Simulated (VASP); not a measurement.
## Rhodium: pressure against volume, fitted and tested on a withheld row

The database entry behind the starting cell differs from later determinations by our own check (an axis about 0.2 % short against later determinations), so it need not match the best structure at ambient conditions.

System: Rhodium, 1 Rh in the cell, space group Fm-3m. From the study “Rhodium with PBEsol: from relaxation to properties”.

Method: PBEsol; plane waves and PAW (Rh_pv) (VASP 6.6.1). Settings shared by all rows: PAW datasets (Rh_pv), PAW release PBE 64, 10×10×10 k-mesh, ENCUT 400 eV, ISMEAR 1, SIGMA 0.2 eV. Spin-orbit coupling is left out; it would split some degenerate bands. The k-sampling is coarse for a metal, so the Fermi level, pressures and the shape of the cell carry errors. All values are for a static lattice at zero temperature.

Each row is one run; the cell is scaled evenly and the fractional positions agree within 0.0002.

Computed values, one withheld:

| volume (Å³/atom) | pressure (GPa) |
| --- | --- |
| 12.634 | 21.82 |
| 12.903 | 13.64 |
| 13.172 | ? |
| 13.441 | 0.00 |
| 13.709 | -5.69 |
| 13.978 | -10.69 |
| 14.247 | -15.13 |

**Question.** Choose a law, fit it, and give the withheld pressure (volume = 13.172 Å³/atom).

**Law.** The bulk modulus is B = −dP/d ln V, and it changes with volume, so the pressure is fitted as a parabola in u = ln(V/13.441). In symbols, P = c0 + c1 u + c2 u², with pressure in GPa.

**Fit.** Least squares on 6 rows gives c0 = -0.0024474, c1 = -304.056 and c2 = 770.801.

```
volume (Å³/atom)          u  computed      fit  computed − fit
          12.634  -0.061918     21.82   21.779           0.041
          12.903   -0.04085     13.64   13.704          -0.064
          13.441          0      0.00   -0.002           0.002
          13.709   0.019743     -5.69   -5.705           0.015
          13.978   0.039175    -10.69  -10.731           0.041
          14.247   0.058237    -15.13  -15.095          -0.035
```

At V = 13.441, where u = 0, the slope gives B = −dP/d ln V = 304 GPa. The fit crosses zero pressure at u = -8.0e-6, V = 13.44 Å³/atom.

The printed pressures lie about 1.3 GPa under −dE/dV of the same runs, a sign of an unconverged basis, so the zero of this fit need not be the minimum of the energy.

**Prediction.** At volume = 13.172 Å³/atom, u = -0.020216, so the law predicts 6.459 GPa. The computed value is 6.40 GPa, 0.059 below the prediction (0.9 % of it). The row lies between fitted rows, so this is an interpolation. The miss is 1.5 times the rms residual of the fit, 0.039.

Run times and hardware (VASP, SCF, PBEsol, Rh, 1 atom, k-mesh 10×10×10, cutoff 400 eV): 2 runs, 1.8 s each, on 2 MPI ranks of Intel Xeon 6975P-C (Granite Rapids), shared host.

[Lines on the potential files, build, host, timing and source positions are cut from VASP's logs without a mark.]

[Logs are printed without paths, hosts, clocks, repeated set-up lines and the standing remarks that a program may print on its own settings, such as how far it seeks lower states.]

[Hosts, paths, dates, database ids (printed as entryN), source tags and the programs' standing remarks are cut or masked in the printed files.]

[A measured line is paired with the nearest computed mode of its activity, which favours agreement.]

[In band tables of VASP the shares of atoms and orbitals are scaled to a sum of 1 inside the atoms' spheres.]
